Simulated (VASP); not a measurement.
# SrTl (P4/mmm) in VASP: further runs

SrTl is run at these levels: PBEsol; tasks: single point.

Everything below comes from runs of VASP 6.6.1. Logs are shortened: lines on timing, memory, paths and dates and some standing lists are left out, and cuts for length are marked.

**1. The cell of the first run**

It takes space group P4/mmm (No. 123, tetragonal). The conventional cell has a = 3.830 Å, b = 3.830 Å, c = 4.032 Å, α = 90.00°, β = 90.00°, γ = 90.00°. Within 4.4 Å of Sr (site symmetry 4/mmm) lie 8 Tl at 3.38 Å and 6 Sr at 3.83 to 4.03 Å. Tl (site symmetry 4/mmm) has 8 Sr at 3.38 Å and 6 Tl at 3.83 to 4.03 Å within 4.4 Å.

**2. Single point, PBEsol (strain -0.050 along x and y, +0.000 along z)**

File INCAR:

```
SYSTEM = SrTl
PREC     = Accurate       ! precision mode
ENCUT    = 520            ! plane-wave cutoff, eV
EDIFF    = 1E-7           ! SCF threshold, eV
ISMEAR   = 0              ! smearing method
SIGMA    = 0.15           ! smearing width, eV
LREAL    = .False.        ! projectors in reciprocal space
LASPH    = .True.         ! aspherical terms in the spheres
NELM     = 60             ! most SCF steps
ALGO     = Fast           ! electronic algorithm
ISIF     = 2              ! what is computed and relaxed
LWAVE    = .False.        ! write WAVECAR
LCHARG   = .False.        ! write CHGCAR
GGA      = PS             ! functional
NBANDS   = 18             ! bands
```

File KPOINTS:

```
Automatic mesh
0
Gamma
  12 12 12
  0 0 0
```

File POSCAR:

```
SrTl
1.0
    3.8304000000      0.0000000000      0.0000000000
    0.0000000000      3.8304000000      0.0000000000
    0.0000000000      0.0000000000      4.0320000000
Sr Tl
1 1
Direct
    0.0000000000      0.0000000000      0.0000000000
    0.5000000000      0.5000000000      0.5000000000
```

Potentials or basis: VASP PAW PBE potentials, release 64 (Sr_sv, Tl_d).

On the command line:

```sh
> cat potpaw_PBE.64/Sr_sv/POTCAR potpaw_PBE.64/Tl_d/POTCAR > POTCAR
> mpirun -np 1 vasp_std > vasp.out
```

OUTCAR:

```text
SYSTEM = SrTl
   PREC = Accurate
   ENCUT = 520
   EDIFF = 1E-7
   ISMEAR = 0
   LREAL = .False.
   LASPH = .True.
   NELM = 60
   ISIF = 2
   GGA = PS

 ion  position               nearest neighbor table
   1  0.000  0.000  0.000-   2 3.38   2 3.38   2 3.38   2 3.38   2 3.38   2 3.38   2 3.38   2 3.38

   2  0.500  0.500  0.500-   1 3.38   1 3.38   1 3.38   1 3.38   1 3.38   1 3.38   1 3.38   1 3.38

  LATTYP: Found a simple tetragonal cell.
 ALAT       =     3.8304000000
 C/A-ratio  =     1.0526315789

  Lattice vectors:

 A1 = (   3.8304000000,   0.0000000000,   0.0000000000)
 A2 = (   0.0000000000,   3.8304000000,   0.0000000000)
 A3 = (   0.0000000000,   0.0000000000,   4.0320000000)

Analysis of symmetry for initial positions (statically):
=====================================================================
 Subroutine PRICEL returns:
 Original cell was already a primitive cell.

 Routine SETGRP: Setting up the symmetry group for a
 simple tetragonal supercell.

 Subroutine GETGRP returns: Found 16 space group operations
 (whereof 16 operations were pure point group operations)
 out of a pool of 16 trial point group operations.

The static configuration has the point symmetry D_4h.

Analysis of symmetry for dynamics (positions and initial velocities):
=====================================================================
 Subroutine PRICEL returns:
 Original cell was already a primitive cell.

 Routine SETGRP: Setting up the symmetry group for a
 simple tetragonal supercell.

 Subroutine GETGRP returns: Found 16 space group operations
 (whereof 16 operations were pure point group operations)
 out of a pool of 16 trial point group operations.

The dynamic configuration has the point symmetry D_4h.

 Subroutine INISYM returns: Found 16 space group operations
 (whereof 16 operations are pure point group operations),
 and found     1 'primitive' translations

----------------------------------------------------------------------------------------

                                     Primitive cell

  volume of cell :      59.1574

  direct lattice vectors                    reciprocal lattice vectors
     3.830400000  0.000000000  0.000000000     0.261069340  0.000000000  0.000000000
     0.000000000  3.830400000  0.000000000     0.000000000  0.261069340  0.000000000
     0.000000000  0.000000000  4.032000000     0.000000000  0.000000000  0.248015873

  length of vectors
     3.830400000  3.830400000  4.032000000     0.261069340  0.261069340  0.248015873

  position of ions in fractional coordinates (direct lattice)
     0.000000000  0.000000000  0.000000000
     0.500000000  0.500000000  0.500000000

  ion indices of the primitive-cell ions
   primitive index   ion index
                 1           1
                 2           2

----------------------------------------------------------------------------------------

 KPOINTS: Automatic mesh

Automatic generation of k-mesh.
 Grid dimensions read from file:
 generate k-points for:   12   12   12

 Generating k-lattice:

  Cartesian coordinates                     Fractional coordinates (reciprocal lattice)
     0.021755778  0.000000000  0.000000000     0.083333333  0.000000000  0.000000000
     0.000000000  0.021755778  0.000000000     0.000000000  0.083333333  0.000000000
     0.000000000  0.000000000  0.020667989     0.000000000  0.000000000  0.083333333

  Length of vectors
     0.021755778  0.021755778  0.020667989

  Shift w.r.t. Gamma in fractional coordinates (k-lattice)
     0.000000000  0.000000000  0.000000000

 Subroutine IBZKPT returns following result:
 ===========================================

 Found    196 irreducible k-points:

 Following reciprocal coordinates:
            Coordinates               Weight
  0.000000  0.000000  0.000000      1.000000
  0.083333  0.000000  0.000000      4.000000
  0.166667  0.000000  0.000000      4.000000
  0.250000  0.000000  0.000000      4.000000
  0.333333  0.000000  0.000000      4.000000
  0.416667  0.000000  0.000000      4.000000
[... 16 lines left out ...]
  0.333333  0.333333  0.000000      4.000000
  0.416667  0.333333  0.000000      8.000000
 [... further k-points ...]
   k-points           NKPTS =    196   k-points in BZ     NKDIM =    196   number of bands    NBANDS=     18
   number of dos      NEDOS =    301   number of ions     NIONS =      2
   total plane-waves  NPLWV =  23520
   dimension x,y,z NGX =    28 NGY =   28 NGZ =   30
   dimension x,y,z NGXF=    56 NGYF=   56 NGZF=   60
   ions per type =               1   1
   NGX,Y,Z   is equivalent  to a cutoff of  12.15, 12.15, 12.37 a.u.
   NGXF,Y,Z  is equivalent  to a cutoff of  24.30, 24.30, 24.74 a.u.
 SYSTEM =  SrTl
   PREC   = accura    normal or accurate (medium, high low for compatibility)
   ISTART =      0    job   : 0-new  1-cont  2-samecut
   ICHARG =      2    charge: 1-file 2-atom 10-const
   ISPIN  =      1    spin polarized calculation?
   LNONCOLLINEAR =      F non collinear calculations
   LSORBIT =      F    spin-orbit coupling
   LASPH  =      T    aspherical Exc in radial PAW
   ENCUT  =  520.0 eV  38.22 Ry    6.18 a.u.   7.12  7.12  7.50*2*pi/ulx,y,z
   NELM   =     60;   NELMIN=  2; NELMDL= -5     # of ELM steps
   EDIFF  = 0.1E-06   stopping-criterion for ELM
   LREAL  =      F    real-space projection
   EDIFFG = 0.1E-05   stopping-criterion for IOM
   NSW    =      0    number of steps for IOM
   IBRION =     -1    ionic relax: 0-MD 1-quasi-New 2-CG
   NFREE  =      0    steps in history (QN), initial steepest desc. (CG)
   ISIF   =      2    stress and relaxation
   ISYM   =      2    0-nonsym 1-usesym 2-fastsym
   POTIM  = 0.5000    time-step for ionic-motion
   TEBEG  =    0.0;   TEEND  =   0.0 temperature during run
   PSTRESS=    0.0 pullay stress
   NELECT =      23.0000    total number of electrons
   NUPDOWN=      -1.0000    fix difference up-down
   EMIN   =  10.00;   EMAX   =-10.00  energy-range for DOS
   EFERMI =   0.00;   METHOD = LEGACY
   ISMEAR =     0;   SIGMA  =   0.15  broadening in eV -4-tet -1-fermi 0-gaus
   EFERMI_NEDOS =   21; number of points for ismear=-14 and -15
   IALGO  =     68    algorithm
   IMIX   =      4    mixing-type and parameters
     AMIX     =   0.40;   BMIX     =  1.00
     AMIX_MAG =   1.60;   BMIX_MAG =  1.00
  volume/ion in A,a.u.               =      29.58       199.61
  Fermi-wavevector in a.u.,A,eV,Ry     =   1.194853  2.257945 19.424683  1.427674
  Thomas-Fermi vector in A             =   2.330833
   LORBIT       =      0    0 simple, 1 ext, 2 COOP (PROOUT), +10 PAW based schemes
   GGA     = PS    functional components
   LHFCALC =     F    Hartree Fock is set to
   AEXX    =    0.0000 exact exchange contribution
   IVDW    =     0    specifies the selected vdW correction
   LEPSILON=     F    determine dielectric tensor
   LRPA    =     F    only Hartree local field effects (RPA)
 non-spin polarized calculation
 RMM-DIIS sequential band-by-band and
 Gauss-broadening in eV      SIGMA  =   0.15
  energy-cutoff  :      520.00
  volume of cell :       59.16
 maximum number of plane-waves:      1608
   NGX = 15   NGY = 15   NGZ = 15

 number of electron      22.9999995 magnetization

 Free energy of the ion-electron system (eV)
  ---------------------------------------------------
  ext. energy  EPLUGINS =         0.00000000
  ---------------------------------------------------
  free energy    TOTEN  =        -5.35179358 eV

  energy without entropy =       -5.33824868  energy(sigma->0) =       -5.34502113

 E-fermi :   5.0491     XC(G=0):  -9.9045

 val. band max:        5.0485807735   @ k =   0.4167   0.0833   0.2500
 cond. band min:       5.0501464190   @ k =   0.3333   0.2500   0.1667
 fundamental gap:      0.0015656455
 Fermi energy:         5.0490761022

 k-point     1 :       0.0000    0.0000    0.0000
  band No.  band energies     occupation
      1     -30.4529      2.00000
      2     -12.4569      2.00000
      3     -12.4082      2.00000
      4     -12.4082      2.00000
      5      -6.5291      2.00000
      6      -6.4952      2.00000
[... 10 lines left out ...]
     17      10.4392      0.00000
     18      10.4923      0.00000

 k-point     2 :       0.0833    0.0000    0.0000
  band No.  band energies     occupation
      1     -30.4514      2.00000
      2     -12.4554      2.00000
      3     -12.4356      2.00000
      4     -12.4067      2.00000
      5      -6.5181      2.00000
      6      -6.4878      2.00000
[... 10 lines left out ...]
     17      10.5963      0.00000
     18      10.9011      0.00000

 k-point     3 :       0.1667    0.0000    0.0000
  band No.  band energies     occupation
      1     -30.4473      2.00000
      2     -12.5094      2.00000
      3     -12.4514      2.00000
      4     -12.4026      2.00000
      5      -6.5026      2.00000
      6      -6.4529      2.00000
[... 10 lines left out ...]
     17      11.0362      0.00000
     18      11.3864      0.00000

 k-point     4 :       0.2500    0.0000    0.0000
  band No.  band energies     occupation
      1     -30.4417      2.00000
      2     -12.6074      2.00000
      3     -12.4459      2.00000
      4     -12.3970      2.00000
      5      -6.4927      2.00000
      6      -6.3944      2.00000
[... 10 lines left out ...]
     17      11.6568      0.00000
     18      12.0226      0.00000

 k-point     5 :       0.3333    0.0000    0.0000
  band No.  band energies     occupation
      1     -30.4360      2.00000
      2     -12.7027      2.00000
      3     -12.4404      2.00000
      4     -12.3914      2.00000
      5      -6.4846      2.00000
      6      -6.3648      2.00000
[... 10 lines left out ...]
     17      12.4162      0.00000
     18      12.7751      0.00000

 k-point     6 :       0.4167    0.0000    0.0000
  band No.  band energies     occupation
      1     -30.4319      2.00000
      2     -12.7707      2.00000
      3     -12.4364      2.00000
      4     -12.3873      2.00000
      5      -6.4790      2.00000
      6      -6.3698      2.00000
[... 10 lines left out ...]
     17      12.3051      0.00000
     18      13.1470      0.00000

 k-point     7 :       0.5000    0.0000    0.0000
  band No.  band energies     occupation
      1     -30.4304      2.00000
      2     -12.7953      2.00000
      3     -12.4349      2.00000
      4     -12.3858      2.00000
      5      -6.4770      2.00000
      6      -6.3717      2.00000
[... 10 lines left out ...]
     17      11.7883      0.00000
     18      12.6605      0.00000

 k-point     8 :       0.0833    0.0833    0.0000
  band No.  band energies     occupation
      1     -30.4499      2.00000
      2     -12.4538      2.00000
      3     -12.4383      2.00000
      4     -12.4293      2.00000
      5      -6.5041      2.00000
      6      -6.4835      2.00000
[... 10 lines left out ...]
     17      10.5131      0.00000
     18      10.9048      0.00000
[... 229 lines left out ...]
     17       9.9406      0.00000
     18      12.6171      0.00000

 k-point    20 :       0.3333    0.2500    0.0000
  band No.  band energies     occupation
      1     -30.4254      2.00000
      2     -12.6682      2.00000
      3     -12.5623      2.00000
      4     -12.4186      2.00000
      5      -6.4158      2.00000
      6      -6.4080      2.00000
[... 10 lines left out ...]
     17      10.4492      0.00000
     18      12.6026      0.00000

 k-point    21 :       0.4167    0.2500    0.0000
  band No.  band energies     occupation
      1     -30.4214      2.00000
      2     -12.7294      2.00000
      3     -12.5534      2.00000
      4     -12.4119      2.00000
      5      -6.4313      2.00000
      6      -6.4053      2.00000
[... 10 lines left out ...]
     17      10.9892      0.00000
     18      12.4320      0.00000

 k-point    22 :       0.5000    0.2500    0.0000
  band No.  band energies     occupation
      1     -30.4199      2.00000
      2     -12.7517      2.00000
      3     -12.5499      2.00000
      4     -12.4095      2.00000
      5      -6.4372      2.00000
      6      -6.4042      2.00000
[... 10 lines left out ...]
     17      11.1914      0.00000
     18      12.3607      0.00000

 k-point    23 :       0.3333    0.3333    0.0000
  band No.  band energies     occupation
      1     -30.4200      2.00000
      2     -12.6603      2.00000
      3     -12.6355      2.00000
      4     -12.4077      2.00000
      5      -6.4455      2.00000
      6      -6.4099      2.00000
[... 10 lines left out ...]
     17      10.6737      0.00000
     18      12.1198      0.00000

 k-point    24 :       0.4167    0.3333    0.0000
  band No.  band energies     occupation
      1     -30.4161      2.00000
      2     -12.7086      2.00000
      3     -12.6337      2.00000
      4     -12.3996      2.00000
      5      -6.4674      2.00000
      6      -6.4165      2.00000
[... 10 lines left out ...]
     17      11.0695      0.00000
     18      11.5684      0.00000

 [... further k-points ...]

------------------------ aborting loop because EDIFF is reached ----------------------------------------

  FORCE on cell =-STRESS in cart. coord.  units (eV):
  Direction    XX          YY          ZZ          XY          YZ          ZX
  --------------------------------------------------------------------------------------
  -------------------------------------------------------------------------------------
  Total        1.4010478      1.4010478      1.0919444      0.0000000      0.0000000      0.0000000
  in kB       37.9450177     37.9450177     29.5734723      0.0000000      0.0000000      0.0000000
  external PRESSURE =      35.1545025 kB  Pullay stress =       0.0000000 kB

 VOLUME and BASIS-vectors are now :
 -----------------------------------------------------------------------------
  energy-cutoff  :      520.00
  volume of cell :       59.16
      direct lattice vectors                 reciprocal lattice vectors
     3.830400000  0.000000000  0.000000000     0.261069340  0.000000000  0.000000000
     0.000000000  3.830400000  0.000000000     0.000000000  0.261069340  0.000000000
     0.000000000  0.000000000  4.032000000     0.000000000  0.000000000  0.248015873

 POSITION                                       TOTAL-FORCE (eV/Angst)
 -----------------------------------------------------------------------------------
      0.00000      0.00000      0.00000         0.000000      0.000000      0.000000
      1.91520      1.91520      2.01600         0.000000      0.000000      0.000000
 -----------------------------------------------------------------------------------
    total drift:                                0.000000      0.000000      0.000000

  FREE ENERGIE OF THE ION-ELECTRON SYSTEM (eV)
  ---------------------------------------------------
  free  energy   TOTEN  =        -5.3517935824 eV

  energy  without entropy=       -5.3382486785  energy(sigma->0) =       -5.34502113
```

Run time: 1.8 min. Hardware: 1 thread of Intel Xeon 6975P-C (Granite Rapids), shared host; peak memory 0.32 GiB.

Results:

| Quantity | Value |
| --- | --- |
| Free energy | -5.3518 eV |
| Pressure | 3.5 GPa |

Stress tensor (GPa, compression positive):
```
3.79 0.00 0.00
0.00 3.79 0.00
0.00 0.00 2.96
```

Levels at points of the mesh, in eV from the Fermi level:
| k point | band 7 | band 8 | band 9 | band 10 | band 11 | band 12 | band 13 | band 14 | band 15 | band 16 |
| --- | --- | --- | --- | --- | --- | --- | --- | --- | --- | --- |
| (0.00, 0.00, 0.00) | -11.39 | -11.39 | -11.37 | -8.30 | 1.12 | 1.21 | 2.64 | 3.49 | 3.49 | 5.37 |
| (0.50, 0.00, 0.00) | -11.41 | -11.38 | -11.32 | -6.37 | -3.20 | 1.17 | 1.55 | 1.92 | 5.33 | 6.69 |
| (0.50, 0.50, 0.00) | -11.48 | -11.42 | -11.20 | -5.93 | -0.74 | -0.74 | 1.23 | 3.67 | 3.67 | 4.74 |
| (0.00, 0.00, 0.50) | -11.39 | -11.37 | -11.36 | -6.66 | -3.27 | 1.43 | 1.84 | 1.84 | 5.58 | 5.82 |
| (0.50, 0.00, 0.50) | -11.45 | -11.44 | -11.23 | -6.21 | -0.98 | -0.73 | 0.99 | 3.97 | 4.20 | 5.36 |
| (0.50, 0.50, 0.50) | -11.44 | -11.23 | -11.20 | -4.56 | -1.72 | -1.72 | -1.70 | 4.83 | 4.98 | 4.98 |

Caveat: the cell differs from its parent crystal (strain -0.050 along x and y, +0.000 along z); the PAW data sets were made with another functional, which shifts forces and pressure a little; spin-orbit coupling is left out, which moves the levels of the heavy elements.

[end of part 1 of 2]
